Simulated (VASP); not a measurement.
BPO4: single point with PBE

Crystal: BPO4.

```
P O B
1.0
    -2.16600    2.16600    3.32000
     2.16600   -2.16600    3.32000
     2.16600    2.16600   -3.32000
P O B
1 4 1
Direct
  0.00000 0.00000 0.00000
  0.00700 0.60900 0.87800
  0.87100 0.99300 0.60200
  0.73100 0.12900 0.12200
  0.39100 0.26900 0.39800
  0.75000 0.25000 0.50000
```

| Property | Result |
| --- | --- |
| Program | VASP 6.6.1 |
| Task | single point |
| Functional | PBE |
| Potentials or basis | VASP PAW PBE potentials, release 64 (P, O, B) |
| Cutoff | 520 eV |
| k mesh | 9 × 9 × 9 |
| Occupations | gaussian, width 0.012 eV |
| Spin | no spin polarisation |

```json
{
  "Pressure": "7.7 GPa",
  "Largest force": "1.424 eV/Å",
  "Band gap on the k mesh": "7.48 eV, indirect (least direct gap 7.68 eV)"
}
```

Forces in eV/Å, atoms in the order of the input:
```
P    0.000  0.000  0.000
O    0.898  0.430  1.018
O   -0.430  0.898 -1.018
O   -0.898 -0.430  1.018
O    0.430 -0.898 -1.018
B    0.000  0.000  0.000
```

Stress tensor (GPa, compression positive):
```
7.90 0.00 0.00
0.00 7.90 0.00
0.00 0.00 7.19
```

Levels at points of the mesh, in eV from the valence-band top:
| k point | band 12 | band 13 | band 14 | band 15 | band 16 | band 17 | band 18 | band 19 | band 20 | band 21 |
| --- | --- | --- | --- | --- | --- | --- | --- | --- | --- | --- |
| (0.00, 0.00, 0.00) | -1.22 | -1.22 | -1.05 | -0.20 | -0.20 | 7.48 | 8.48 | 10.54 | 10.54 | 11.91 |

Run time: 2.9 min on 1 thread of Intel(R) Xeon(R) Platinum 8259CL CPU @ 2.50GHz (Skylake/Cascade Lake), with other jobs on the host, peak memory 0.28 GiB.

Caveat: an odd mesh through Γ misses points on the zone boundary, where band edges often lie; forces of over 1 eV/Å show positions far from the minimum, so gaps and moduli don't describe the material at rest.
